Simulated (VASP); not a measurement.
# Si31O (a cell with a defect) in VASP: single point with LDA

Aim: the single point of Si31O (a cell with a defect) with LDA.

Program: VASP 6.6.1. These are calculated values, not measurements. Logs are shortened: lines on timing, memory, paths and dates and some standing lists are left out, and cuts for length are marked.

**1. The cell of the first run**

The cell holds a defect, 32 atoms: a = 9.474 Å, b = 9.474 Å, c = 9.474 Å, α = 109.47°, β = 109.47°, γ = 109.47°.

**2. Single point, LDA**

Contents of INCAR:

```
SYSTEM = Si31O
PREC     = Accurate       ! precision mode
ENCUT    = 520            ! plane-wave cutoff, eV
EDIFF    = 1E-6           ! SCF threshold, eV
ISMEAR   = -1             ! smearing method
SIGMA    = 0.01           ! smearing width, eV
LREAL    = Auto         
LASPH    = .True.         ! aspherical terms in the spheres
NELM     = 120            ! most SCF steps
ALGO     = Normal         ! electronic algorithm
ISIF     = 2              ! what is computed and relaxed
LWAVE    = .False.        ! write WAVECAR
LCHARG   = .True.         ! write CHGCAR
GGA      = CA             ! functional
LELF     = .True.         ! ELF
LVHAR    = .True.       
NBANDS   = 87             ! bands
NELECT   = 132.0        
GGA_COMPAT= .False.
```

Contents of KPOINTS:

```
Automatic mesh
0
Gamma
  1 1 1
  0.25 0.25 0.25
```

Contents of POSCAR:

```
Si31O
1.0
   -5.4697269702      5.4697269702      5.4697269702
    5.4697269702     -5.4697269702      5.4697269702
    5.4697269702      5.4697269702     -5.4697269702
Si O
31 1
Direct
    0.0032999310      0.0006828285      0.2551534660
   -0.0056349053      0.2458682064     -0.0025166487
    0.0063957529      0.5000536190      0.7505342355
   -0.0017934180      0.7492940109      0.5087348899
    0.2521598516      0.0007231549      0.0064214483
    0.2564662408      0.2508334720      0.7521126505
    0.2569759499      0.5000566223      0.4752438894
    0.2484000170      0.7540284217      0.2515636004
    0.5026655291     -0.0004378758      0.7543759983
    0.5041308826      0.2667644784      0.5068444866
    0.4721059089      0.4999720046      0.2605078342
    0.5057053838      0.7493928008      0.0013379065
    0.7513728225     -0.0006732235      0.5057442885
    0.7490625817      0.2508660282      0.2595214322
    0.7474620446      0.5000725631      0.0094705157
    0.7374406154      0.7332729592      0.7403923966
    0.0023807995      0.0000167899      0.5055320426
   -0.0040486148      0.2475930823      0.2490539260
    0.0000927820      0.4999371571      0.0032091885
   -0.0012957070      0.7522584538      0.7606883234
    0.2584758823      0.0083791394      0.2615668376
    0.2460165493      0.2476407831     -0.0008275867
    0.2614280059      0.5000792029      0.7390738235
    0.2483112708      0.7524912872      0.5015219450
    0.5025360355      0.0002352846      0.0054818793
    0.5054356184      0.2480982809      0.7493542311
    0.4983546175      0.7523507436      0.2514861166
    0.7500183118     -0.0085131059      0.7531356213
    0.7465674264      0.2478547355      0.5084975189
    0.7359702494      0.5000608718      0.2645402482
    0.7575334051      0.7522065951      0.0016117803
    0.3939773421      0.5004196741      0.3973574722
```

Potentials or basis: VASP PAW LDA potentials, release 64 (Si, O).

Launch:

```console
$ cat potpaw_LDA.64/Si/POTCAR potpaw_LDA.64/O/POTCAR > POTCAR
$ mpirun -np 1 vasp_std > vasp.out
```

OUTCAR:

```text
SYSTEM = Si31O
   PREC = Accurate
   ENCUT = 520
   EDIFF = 1E-6
   ISMEAR = -1
   LREAL = Auto
   LASPH = .True.
   NELM = 120
   ISIF = 2
   GGA = CA
   NELECT = 132.0

 ion  position               nearest neighbor table
   1  0.003  0.001  0.255-  31 2.36  21 2.37  17 2.38  18 2.38
   2  0.994  0.246  0.997-  28 2.35  19 2.37  18 2.37  22 2.37
   3  0.006  0.500  0.751-  29 2.39  20 2.39  19 2.41  23 2.45
   4  0.998  0.749  0.509-  17 2.37  20 2.38  24 2.38  30 2.39
   5  0.252  0.001  0.006-  20 2.36  21 2.37  25 2.38  22 2.38
   6  0.256  0.251  0.752-  17 2.37  26 2.38  22 2.39  23 2.39
   7  0.257  0.500  0.475-  32 1.69  18 2.35  24 2.35  23 2.49
   8  0.248  0.754  0.252-  21 2.35  19 2.37  24 2.37  27 2.37
   9  0.503  1.000  0.754-  26 2.36  28 2.37  25 2.38  24 2.38
  10  0.504  0.267  0.507-  29 2.36  26 2.36  21 2.37
  11  0.472  0.500  0.261-  32 1.69  22 2.35  27 2.35  30 2.49
  12  0.506  0.749  0.001-  25 2.37  31 2.38  27 2.39  23 2.39
  13  0.751  0.999  0.506-  29 2.36  28 2.37  17 2.38  27 2.38
  14  0.749  0.251  0.260-  25 2.37  29 2.38  18 2.38  30 2.39
  15  0.747  0.500  0.009-  26 2.39  31 2.39  19 2.41  30 2.45
  16  0.737  0.733  0.740-  20 2.36  31 2.36  28 2.37
  17  0.002  0.000  0.506-   4 2.37   6 2.37  13 2.38   1 2.38
  18  0.996  0.248  0.249-   7 2.35   2 2.37   1 2.38  14 2.38
  19  0.000  0.500  0.003-   2 2.37   8 2.37  15 2.41   3 2.41
  20  0.999  0.752  0.761-  16 2.36   5 2.36   4 2.38   3 2.39
  21  0.258  0.008  0.262-   8 2.35  10 2.37   1 2.37   5 2.37
  22  0.246  0.248  0.999-  11 2.35   2 2.37   5 2.38   6 2.39
  23  0.261  0.500  0.739-   6 2.39  12 2.39   3 2.45   7 2.49
  24  0.248  0.752  0.502-   7 2.35   8 2.37   9 2.38   4 2.38
  25  0.503  0.000  0.005-  14 2.37  12 2.37   5 2.38   9 2.38
  26  0.505  0.248  0.749-  10 2.36   9 2.36   6 2.38  15 2.39
  27  0.498  0.752  0.251-  11 2.35   8 2.37  13 2.38  12 2.39
  28  0.750  0.991  0.753-   2 2.35  16 2.37  13 2.37   9 2.37
  29  0.747  0.248  0.508-  10 2.36  13 2.36  14 2.38   3 2.39
  30  0.736  0.500  0.265-   4 2.39  14 2.39  15 2.45  11 2.49
  31  0.758  0.752  0.002-  16 2.36   1 2.36  12 2.38  15 2.39
  32  0.394  0.500  0.397-   7 1.69  11 1.69

  LATTYP: Found a body centered cubic cell.
 ALAT       =    10.9394539404

  Lattice vectors:

 A1 = (  -5.4697269702,   5.4697269702,   5.4697269702)
 A2 = (   5.4697269702,  -5.4697269702,   5.4697269702)
 A3 = (   5.4697269702,   5.4697269702,  -5.4697269702)

Analysis of symmetry for initial positions (statically):
=====================================================================
 Subroutine PRICEL returns:
 Original cell was already a primitive cell.

 Routine SETGRP: Setting up the symmetry group for a
 body centered cubic supercell.

 Subroutine GETGRP returns: Found  1 space group operations
 (whereof  1 operations were pure point group operations)
 out of a pool of 48 trial point group operations.
[... 162 lines left out ...]
   NELECT =     132.0000    total number of electrons
   NUPDOWN=      -1.0000    fix difference up-down
   EMIN   =  10.00;   EMAX   =-10.00  energy-range for DOS
   EFERMI =   0.00;   METHOD = LEGACY
   ISMEAR =    -1;   SIGMA  =   0.01  broadening in eV -4-tet -1-fermi 0-gaus
   EFERMI_NEDOS =   21; number of points for ismear=-14 and -15
   IALGO  =     38    algorithm
   IMIX   =      4    mixing-type and parameters
     AMIX     =   0.40;   BMIX     =  1.00
     AMIX_MAG =   1.60;   BMIX_MAG =  1.00
  volume/ion in A,a.u.               =      20.46       138.04
  Fermi-wavevector in a.u.,A,eV,Ry     =   0.960020  1.814176 12.539664  0.921639
  Thomas-Fermi vector in A             =   2.089268
   LORBIT       =      0    0 simple, 1 ext, 2 COOP (PROOUT), +10 PAW based schemes
   GGA     = CA    functional components
   LHFCALC =     F    Hartree Fock is set to
   AEXX    =    0.0000 exact exchange contribution
   IVDW    =     0    specifies the selected vdW correction
   LEPSILON=     F    determine dielectric tensor
   LRPA    =     F    only Hartree local field effects (RPA)
 non-spin polarized calculation
  energy-cutoff  :      520.00
  volume of cell :      654.57
 maximum number of plane-waves:     17604
 NGX is ok and might be reduce to    70
   NGX = 35   NGY = 35   NGZ = 35

 number of electron     131.9999999 magnetization

 Free energy of the ion-electron system (eV)
  ---------------------------------------------------
  ext. energy  EPLUGINS =         0.00000000
  ---------------------------------------------------
  free energy    TOTEN  =      -176.90541153 eV

  energy without entropy =     -176.90541153  energy(sigma->0) =     -176.90541153

 E-fermi :   6.2391     XC(G=0):  -9.5295

 val. band max:        6.0096537093   @ k =   0.2500   0.2500   0.2500
 cond. band min:       6.4672609564   @ k =   0.2500   0.2500   0.2500
 fundamental gap:      0.4576072471
 Fermi energy:         6.2391127256

 k-point     1 :       0.2500    0.2500    0.2500
  band No.  band energies     occupation
      1     -14.6241      2.00000
      2      -5.7763      2.00000
      3      -5.6563      2.00000
      4      -5.6165      2.00000
      5      -5.2342      2.00000
      6      -4.8770      2.00000
[... 70 lines left out ...]
     77       6.9923      0.00000
     78       7.1340      0.00000
 [bands above 78 left out]

------------------------ aborting loop because EDIFF is reached ----------------------------------------

  FORCE on cell =-STRESS in cart. coord.  units (eV):
  Direction    XX          YY          ZZ          XY          YZ          ZX
  --------------------------------------------------------------------------------------
  -------------------------------------------------------------------------------------
  Total       -0.1172968      6.1295086     -0.1409722     -0.0438591      0.0660270      8.6755021
  in kB       -0.2871044     15.0030412     -0.3450541     -0.1073527      0.1616126     21.2348045
  external PRESSURE =       4.7902942 kB  Pullay stress =       0.0000000 kB

 VOLUME and BASIS-vectors are now :
 -----------------------------------------------------------------------------
  energy-cutoff  :      520.00
  volume of cell :      654.57
      direct lattice vectors                 reciprocal lattice vectors
    -5.469726970  5.469726970  5.469726970     0.000000000  0.091412241  0.091412241
     5.469726970 -5.469726970  5.469726970     0.091412241  0.000000000  0.091412241
     5.469726970  5.469726970 -5.469726970     0.091412241  0.091412241  0.000000000

 POSITION                                       TOTAL-FORCE (eV/Angst)
 -----------------------------------------------------------------------------------
      1.38130      1.40993     -1.37384        -0.003897      0.004158      0.005834
      1.36189      9.55004      1.32778        -0.000919      0.010317      0.001631
      6.80539      1.40504     -1.33508         0.014586     -0.020250     -0.013464
      1.42116      4.14412      6.77571         0.011676      0.005804     -0.006640
     -1.34017      1.41041      1.34808         0.008330      0.002137     -0.005384
      4.08304      4.14466     -1.33906        -0.007472      0.002440      0.001485
[... 24 lines left out ...]
     -0.02032      0.03795      8.24905         0.007409      0.008914     -0.011569
      2.75565      1.59123      2.71867        -0.006037     -0.141231      0.000950
 -----------------------------------------------------------------------------------
    total drift:                                0.007762     -0.013510     -0.010852

  FREE ENERGIE OF THE ION-ELECTRON SYSTEM (eV)
  ---------------------------------------------------
  free  energy   TOTEN  =      -176.9054115316 eV

  energy  without entropy=     -176.9054115315  energy(sigma->0) =     -176.90541153
```

stdout:

```text
POSCAR found type information on POSCAR SiO
 POSCAR found :  2 types and      32 ions
 scaLAPACK will be used
 LDA part: xc-table for (Slater(with rela. corr.)+CA(PZ))
 , standard interpolation
 POSCAR, INCAR and KPOINTS ok, starting setup
 FFT: planning ... GRIDC
 FFT: planning ... GRID_SOFT
 FFT: planning ... GRID
 WAVECAR not read
 entering main loop
 the old and the new charge density differ
 old charge density:   130.00000 new  132.00000
    0.211E+01
```

Wall time 2 min (1 thread of Intel Xeon (Emerald Rapids), shared host); peak memory 0.52 GiB.

Results:

| Property | Result |
| --- | --- |
| Free energy | -176.9054 eV |
| Largest force | 0.217 eV/Å |

Forces in eV/Å, atoms in the order of the input:
```
Si  -0.004  0.004  0.006
Si  -0.001  0.010  0.002
Si   0.015 -0.020 -0.013
Si   0.012  0.006 -0.007
Si   0.008  0.002 -0.005
Si  -0.007  0.002  0.001
Si  -0.151 -0.005  0.155
Si  -0.003  0.014  0.000
Si  -0.007  0.007  0.000
Si  -0.037  0.019 -0.043
Si   0.151 -0.010 -0.142
Si  -0.002  0.003  0.007
Si   0.002  0.004 -0.009
Si   0.005  0.007 -0.011
Si  -0.010 -0.026  0.012
Si   0.040  0.017  0.038
Si   0.003  0.004  0.003
Si  -0.013  0.014  0.036
Si  -0.002  0.022  0.005
Si  -0.014  0.005  0.007
Si  -0.018 -0.015 -0.013
Si   0.036  0.012 -0.012
Si   0.017  0.021 -0.016
Si  -0.037  0.013  0.015
Si  -0.004  0.005 -0.006
Si   0.010  0.007 -0.009
Si   0.013  0.011 -0.036
Si   0.018 -0.016  0.021
Si  -0.008  0.000  0.012
Si  -0.012  0.016  0.011
Si   0.007  0.009 -0.012
O   -0.006 -0.141  0.001
```

Caveat: the k points lie up to 0.81 Å⁻¹ apart, too coarse for converged energies, forces and pressures; the cell carries a net charge on a neutralising background, which shifts energy and pressure; the cell is charged against a uniform background, so pressure and absolute levels hang on convention.
